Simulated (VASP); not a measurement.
**How precision settings and k-mesh change a VASP run on MnS (Browneite)**

A convergence test on MnS (Browneite): the precision settings and k-mesh. The series runs use LDA. The precision settings tried: PREC = Low; PREC = Medium; PREC = Normal; PREC = Single; PREC = Accurate; LREAL = Auto; ADDGRID = .TRUE.; LASPH = .TRUE.. The k-mesh tried: 2 2 2; 3 3 3; 4 4 4; 5 5 5; 6 6 6; 8 8 8; 10 10 10; 13 13 13. The start is a cell from a database of measured crystal structures.

Program: VASP 6.6.1. Level of theory: LDA, spin-polarised from a ferromagnetic start (one magnetic atom a cell); plane waves and PAW (Mn_pv, S). Results are calculated unless marked as measured.

Report form: the programs' logs are mostly left out.

## Step 1: Starting point

The structure is cubic, space group F-43m (No. 216). Conventional cell: a = 5.600 Å, b = 5.600 Å, c = 5.600 Å, α = 90.00°, β = 90.00°, γ = 90.00°. Mn has 4 S at 2.42 Å nearest. Nearest to S lie 4 Mn at 2.42 Å. Farther neighbours and most contacts between anions are not listed.

Structure file:

```cif
data_structure
_symmetry_space_group_name_H-M 'P 1'
_symmetry_Int_Tables_number 1
_cell_length_a 3.9598
_cell_length_b 3.9598
_cell_length_c 3.9598
_cell_angle_alpha 60.000
_cell_angle_beta 60.000
_cell_angle_gamma 60.000
_cell_volume 43.90
loop_
_atom_site_label
_atom_site_type_symbol
_atom_site_fract_x
_atom_site_fract_y
_atom_site_fract_z
_atom_site_occupancy
Mn1 Mn 0.00000 0.00000 0.00000 1
S2 S 0.25000 0.25000 0.25000 1
```

## Step 2: Precision settings: PREC = Low

PREC sets the FFT grids, and LREAL, ADDGRID and LASPH trade speed for accuracy. LDA, the lowest rung, knows the local density alone.

INCAR

```
SYSTEM = MnS
PREC = Low
ENCUT = 400
EDIFF = 1E-06
NELM = 100
ISMEAR = -1
SIGMA = 0.05
LREAL = .FALSE.
ALGO = Normal
GGA = CA
NBANDS = 19
ISPIN = 2
MAGMOM = 4 0
LMAXMIX = 4
LORBIT = 11
LWAVE = .FALSE.
LCHARG = .FALSE.
KPAR = 2
ISIF = 2
```

POSCAR

```
MnS
1.0
    0.0000000000      2.8000000000      2.8000000000
    2.8000000000      0.0000000000      2.8000000000
    2.8000000000      2.8000000000      0.0000000000
Mn S
1 1
Direct
    0.0000000000      0.0000000000      0.0000000000
    0.2500000000      0.2500000000      0.2500000000
```

KPOINTS

```
Automatic mesh
0
Gamma
6 6 6
0 0 0
```

Potentials, in the order of the species: Mn_pv and S (PBE family, release 64).

On the command line:

```console
$ mpirun -np 2 vasp_std
```

Wall time 4.8 s (2 MPI ranks of Intel Xeon Platinum 8259CL at 2.50GHz (Skylake/Cascade Lake), shared host); peak memory 0.22 GiB.

The cell holds one magnetic atom, so no antiferromagnetic order fits into it. The k-mesh is coarse for a metal. The PAW data sets were made with PBE, though LDA sets exist; this is a small mismatch.

Numbers from this step:

```
SCF cycles                                        : 15
electrons                                         : 19
bands                                             : 19
irreducible k-points                              : 16
symmetry operations                               : 24
free energy (TOTEN)                               : -14.87 eV
energy at zero smearing                           : -14.87 eV
Fermi energy                                      : 3.967 eV
pressure                                          : -6.881 GPa
moment of the cell, from the last line of the log : 4.687 μB
metallic                                          : yes
```

Spin moment in the PAW sphere by atom:

```
atom  spin moment in the PAW sphere (μB)
 Mn1                                4.14
  S2                                0.08
```

The series starts at -7.4336 eV an atom and -6.88 GPa, after 15 cycles in 4.8 s.

## Step 3: Precision settings: PREC = Medium

Changes to INCAR since step 2:

```diff
@@ -1,3 +1,3 @@
 SYSTEM = MnS
-PREC = Low
+PREC = Medium
 ENCUT = 400
```

POSCAR is that of step 2.

KPOINTS is that of step 2.

On the command line:

```console
$ mpirun -np 2 vasp_std
```

Wall time 4.8 s (2 MPI ranks); peak memory 0.23 GiB; 8.6 s of CPU time.

Against the first of the series the energy moves by +0.57 meV an atom and the pressure by +0.08 GPa, after 15 cycles in 4.8 s.

## Step 4: Precision settings: PREC = Normal

Changes to INCAR since step 3:

```diff
@@ -1,3 +1,3 @@
 SYSTEM = MnS
-PREC = Medium
+PREC = Normal
 ENCUT = 400
```

POSCAR is that of step 3.

KPOINTS is that of step 3.

On the command line:

```console
$ mpirun -np 2 vasp_std
```

Elapsed: 5.2 s, on 2 MPI ranks; peak memory 0.24 GiB; 9.3 s of CPU time.

Against the first of the series the energy moves by +0.52 meV an atom and the pressure by +0.13 GPa, after 15 cycles in 5.2 s.

## Step 5: Precision settings: PREC = Single

Changes to INCAR since step 4:

```diff
@@ -1,3 +1,3 @@
 SYSTEM = MnS
-PREC = Normal
+PREC = Single
 ENCUT = 400
```

POSCAR is that of step 4.

KPOINTS is that of step 4.

On the command line:

```console
$ mpirun -np 2 vasp_std
```

Wall time 10 s (2 MPI ranks); peak memory 0.23 GiB.

Against the first of the series the energy moves by -0.16 meV an atom and the pressure by +0.15 GPa, after 15 cycles in 10 s.

## Step 6: Precision settings: PREC = Accurate

Changes to INCAR since step 5:

```diff
@@ -1,3 +1,3 @@
 SYSTEM = MnS
-PREC = Single
+PREC = Accurate
 ENCUT = 400
```

POSCAR is that of step 5.

KPOINTS is that of step 5.

On the command line:

```console
$ mpirun -np 2 vasp_std
```

The job ended after 11 s (2 MPI ranks; peak memory 0.28 GiB; 20 s of CPU time).

Against the first of the series the energy moves by +0.46 meV an atom and the pressure by +0.12 GPa, after 15 cycles in 11 s.

## Step 7: Precision settings: LREAL = Auto

Changes to INCAR since step 6:

```diff
@@ -7,3 +7,3 @@
 SIGMA = 0.05
-LREAL = .FALSE.
+LREAL = Auto
 ALGO = Normal
```

POSCAR is that of step 6.

KPOINTS is that of step 6.

On the command line:

```console
$ mpirun -np 2 vasp_std
```

Elapsed: 18 s, on 2 MPI ranks; peak memory 0.29 GiB; 35 s of CPU time.

Against PREC = Accurate, on which this run builds, the energy moves by -0.41 meV an atom and the pressure by +0.02 GPa, after 15 cycles in 18 s.

## Step 8: Precision settings: ADDGRID on

Changes to INCAR since step 7:

```diff
@@ -7,3 +7,3 @@
 SIGMA = 0.05
-LREAL = Auto
+LREAL = .FALSE.
 ALGO = Normal
@@ -19 +19,2 @@
 ISIF = 2
+ADDGRID = .TRUE.
```

POSCAR is that of step 7.

KPOINTS is that of step 7.

On the command line:

```console
$ mpirun -np 2 vasp_std
```

Run time: 17 s. Hardware: 2 MPI ranks; peak memory 0.39 GiB.

Against PREC = Accurate, on which this run builds, the energy stays within 0.01 meV an atom and the pressure within 0.01 GPa, after 15 cycles in 17 s.

## Step 9: Precision settings: LASPH on

Changes to INCAR since step 8:

```diff
@@ -19,2 +19,2 @@
 ISIF = 2
-ADDGRID = .TRUE.
+LASPH = .TRUE.
```

POSCAR is that of step 8.

KPOINTS is that of step 8.

On the command line:

```console
$ mpirun -np 2 vasp_std
```

Run time: 11 s. Hardware: 2 MPI ranks; peak memory 0.29 GiB; 21 s of CPU time.

Against PREC = Accurate, on which this run builds, the energy moves by +0.01 meV an atom while the pressure stays within 0.01 GPa, after 15 cycles in 11 s.

## Step 10: The precision settings series as a table

This step: convergence of LDA results with the precision; plane waves and PAW (VASP 6.6.1).

No new run; the numbers come from the runs before.

Differences are taken from the run with PREC = Normal. Results of the series, by row:

| setting | status | energy less the reference (meV/atom) | pressure (GPa) | moment (μB) | SCF cycles | wall time (s) |
| --- | --- | --- | --- | --- | --- | --- |
| PREC = Low | converged | -0.5174 | -6.881 | 4.688 | 15 | 4.8 |
| PREC = Medium | converged | 0.04852 | -6.8 | 4.688 | 15 | 4.8 |
| PREC = Normal | converged | 0 | -6.752 | 4.688 | 15 | 5.2 |
| PREC = Single | converged | -0.6812 | -6.726 | 4.688 | 15 | 10 |
| PREC = Accurate | converged | -0.05983 | -6.757 | 4.688 | 15 | 10.6 |
| LREAL = Auto | converged | -0.4732 | -6.739 | 4.688 | 15 | 18 |
| ADDGRID = .TRUE. | converged | -0.06331 | -6.76 | 4.688 | 15 | 17.4 |
| LASPH = .TRUE. | converged | -0.05078 | -6.757 | 4.688 | 15 | 11.2 |

## Step 11: K-mesh: 2 2 2

This step: LDA, spin-polarised from a ferromagnetic start (one magnetic atom a cell); plane waves and PAW (Mn_pv, S) (VASP 6.6.1).

The sum over the zone converges with the mesh, fast for insulators and slowly for metals.

Changes to INCAR since step 9:

```diff
@@ -17,4 +17,3 @@
 LCHARG = .FALSE.
-KPAR = 2
+NCORE = 2
 ISIF = 2
-LASPH = .TRUE.
```

POSCAR is that of step 9.

KPOINTS

```
Automatic mesh
0
Gamma
2 2 2
0 0 0
```

On the command line:

```console
$ mpirun -np 2 vasp_std
```

Elapsed: 3.4 s, on 2 MPI ranks; peak memory 0.24 GiB; 5.7 s of CPU time.

Numbers from this step:

* SCF cycles: 16
* irreducible k-points: 3
* free energy (TOTEN): -14.54 eV
* energy at zero smearing: -14.54 eV
* Fermi energy: 4.115 eV
* pressure: -10.50 GPa
* moment of the cell, from the last line of the log: 4.250 μB

Spin moment in the PAW sphere by atom:

| atom | spin moment in the PAW sphere (μB) |
| --- | --- |
| Mn1 | 3.84 |
| S2 | 0.07 |

The series starts at -7.2699 eV an atom and -10.50 GPa, after 16 cycles in 3.4 s.

## Step 12: K-mesh: 3 3 3

Changes to INCAR since step 11:

```diff
@@ -17,3 +17,3 @@
 LCHARG = .FALSE.
-NCORE = 2
+KPAR = 2
 ISIF = 2
```

POSCAR is that of step 11.

KPOINTS

```
Automatic mesh
0
Gamma
3 3 3
0 0 0
```

On the command line:

```console
$ mpirun -np 2 vasp_std
```

Wall time 4.4 s (2 MPI ranks); peak memory 0.27 GiB; 7.9 s of CPU time.

Against the run before the energy moves by -127.13 meV an atom and the pressure by +4.45 GPa, after 16 cycles in 4.4 s.

## Step 13: K-mesh: 4 4 4

INCAR is that of step 12.

POSCAR is that of step 12.

KPOINTS

```
Automatic mesh
0
Gamma
4 4 4
0 0 0
```

On the command line:

```console
$ mpirun -np 2 vasp_std
```

It took 6.6 s on 2 MPI ranks; peak memory 0.28 GiB; 12 s of CPU time.

Against the run before the energy moves by -28.24 meV an atom and the pressure by -1.27 GPa, after 15 cycles in 6.6 s.

## Step 14: K-mesh: 5 5 5

INCAR is that of step 13.

POSCAR is that of step 13.

KPOINTS

```
Automatic mesh
0
Gamma
5 5 5
0 0 0
```

On the command line:

```console
$ mpirun -np 2 vasp_std
```

Run time: 7 s. Hardware: 2 MPI ranks; peak memory 0.28 GiB; 13 s of CPU time.

Against the run before the energy moves by -8.09 meV an atom and the pressure by +0.03 GPa, after 15 cycles in 7 s.

## Step 15: K-mesh: 6 6 6

INCAR is that of step 14.

POSCAR is that of step 14.

KPOINTS

```
Automatic mesh
0
Gamma
6 6 6
0 0 0
```

On the command line:

```console
$ mpirun -np 2 vasp_std
```

Elapsed: 11 s, on 2 MPI ranks; peak memory 0.28 GiB.

Against the run before the energy moves by +0.23 meV an atom and the pressure by +0.54 GPa, after 15 cycles in 11 s.

## Step 16: K-mesh: 8 8 8

INCAR is that of step 15.

POSCAR is that of step 15.

KPOINTS

```
Automatic mesh
0
Gamma
8 8 8
0 0 0
```

On the command line:

```console
$ mpirun -np 2 vasp_std
```

The job ended after 18 s (2 MPI ranks; peak memory 0.3 GiB).

Against the run before the energy moves by +3.33 meV an atom and the pressure by +0.11 GPa, after 16 cycles in 18 s.

## Step 17: K-mesh: 10 10 10

INCAR is that of step 16.

POSCAR is that of step 16.

KPOINTS

```
Automatic mesh
0
Gamma
10 10 10
0 0 0
```

On the command line:

```console
$ mpirun -np 2 vasp_std
```

Run time: 27 s. Hardware: 2 MPI ranks; peak memory 0.33 GiB.

Against the run before the energy moves by -0.11 meV an atom and the pressure by -0.26 GPa, after 15 cycles in 27 s.

## Step 18: K-mesh: 13 13 13

INCAR is that of step 17.

POSCAR is that of step 17.

KPOINTS

```
Automatic mesh
0
Gamma
13 13 13
0 0 0
```

On the command line:

```console
$ mpirun -np 2 vasp_std
```

The job ended after 46 s (2 MPI ranks; peak memory 0.38 GiB).

Against the run before the energy moves by -0.57 meV an atom and the pressure by +0.08 GPa, after 15 cycles in 46 s.

## Step 19: The k-mesh series as a table

This step: convergence of LDA results with the mesh; plane waves and PAW (VASP 6.6.1).

This step runs nothing: it gathers the runs above.

Differences are taken from the run with 13 13 13. Results of the series, by row:

```csv
setting,status,energy less the reference (meV/atom),pressure (GPa),moment (μB),SCF cycles,wall time (s)
2 2 2,converged,160.6,-10.5,4.25,16,3.4
3 3 3,converged,33.45,-6.056,4.733,16,4.4
4 4 4,converged,5.21,-7.324,4.612,15,6.6
5 5 5,converged,-2.883,-7.294,4.629,15,7
6 6 6,converged,-2.652,-6.757,4.688,15,10.8
8 8 8,converged,0.6821,-6.645,4.696,16,18.2
10 10 10,converged,0.5723,-6.903,4.671,15,27
13 13 13,converged,0,-6.825,4.681,15,46
```

## Step 20: Summary of results

| Quantity | Value |
| --- | --- |
| spread of the pressure over the precision settings | 0.155 GPa |
| spread of the energy over the precision settings | 0.730 meV/atom |
| k-mesh from which the energy stays within 10 meV/atom of the reference | 4 4 4 |
| k-mesh from which the energy stays within 1 meV/atom of the reference | 8 8 8 |
| k-mesh from which the pressure stays within 0.2 GPa of the reference | 6 6 6 |
| spread of the pressure over the k-mesh | 4.45 GPa |
| spread of the energy over the k-mesh | 163 meV/atom |

**Reading.** Among the precision settings, PREC = Single moves the energy most against PREC = Accurate (-0.6 meV an atom), and PREC = Low the pressure (-0.12 GPa). The fastest converged run is PREC = Low, at 4.8 s against 11 s; on a shared host such times are rough. LREAL = Auto is slower here: projection in real space pays only in large cells. LASPH acts on gradient terms inside the spheres, which LDA lacks, so this test can't show its weight. From 8 8 8 on, the energy stays within 1 meV an atom of the reference, at 40 % of its time. The pressure holds within 0.2 GPa from 6 6 6 on. The energy swings above and below the reference, since the sum over k-points is not variational. A metal's Fermi surface slows this convergence. Differences are taken from the run with 13 13 13, which is itself not the exact limit. Forces vanish by symmetry in this cell, so the series can't test them. The runs at 2 2 2; 3 3 3 are over 30 meV an atom or 2 GPa off and describe the material poorly.

[Lines on the potential files, build, host, timing and source positions are cut from VASP's logs without a mark.]

[Logs are printed without paths, hosts, clocks, repeated set-up lines and the standing remarks that a program may print on its own settings, such as how far it seeks lower states.]

[Hosts, paths, dates, database ids (printed as entryN), source tags and the programs' standing remarks are cut or masked in the printed files.]

[A measured line is paired with the nearest computed mode of its activity, which favours agreement.]

[In band tables of VASP the shares of atoms and orbitals are scaled to a sum of 1 inside the atoms' spheres.]
